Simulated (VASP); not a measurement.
CuB7N7 (a cell with a defect), 15 atoms in the cell. The cell holds a defect, 15 atoms: a = 5.051 Å, b = 5.051 Å, c = 5.051 Å, α = 82.05°, β = 82.05°, γ = 82.05°.  The cell isn't the ideal one: Cu interstitial, charge +1, atoms relaxed at the host's cell.

- Program: VASP 6.6.1
- Task: single point
- Functional: PBE
- Dispersion: D3(BJ)
- Potentials or basis: VASP PAW PBE potentials, release 64 (B, N, Cu)
- Cutoff: 520 eV
- k mesh: 1 × 1 × 1
- Occupations: gaussian, width 0.01 eV
- Spin: collinear spin, typed start
- Starting moments: [0.0, 0.0, 0.0, 0.0, 0.0, 0.0, 0.0, 0.0, 0.0, 0.0, 0.0, 0.0, 0.0, 0.0, 2.0] μB
- Dipole correction: no
- Charge: 1
- Further INCAR settings: LREAL = Auto; ALGO = Normal; EDIFF = 1e-06; NBANDS = 50; NELECT = 66.0

Potentials or basis: VASP PAW PBE potentials, release 64 (B, N, Cu).

Command:

```console
$ cat potpaw_PBE.64/B/POTCAR potpaw_PBE.64/N/POTCAR potpaw_PBE.64/Cu/POTCAR > POTCAR
$ mpirun -np 1 vasp_gam > vasp.out
```

Hardware: 1 thread of AMD EPYC 9R45 96-Core Processor (Zen 5) (shared host).

Q: Estimate the wall time of this run.

A: It took 22 s on 1 thread of AMD EPYC 9R45 96-Core Processor (Zen 5), on a shared host, peak memory 0.26 GiB. Counts: scf iterations 16, k points 1.
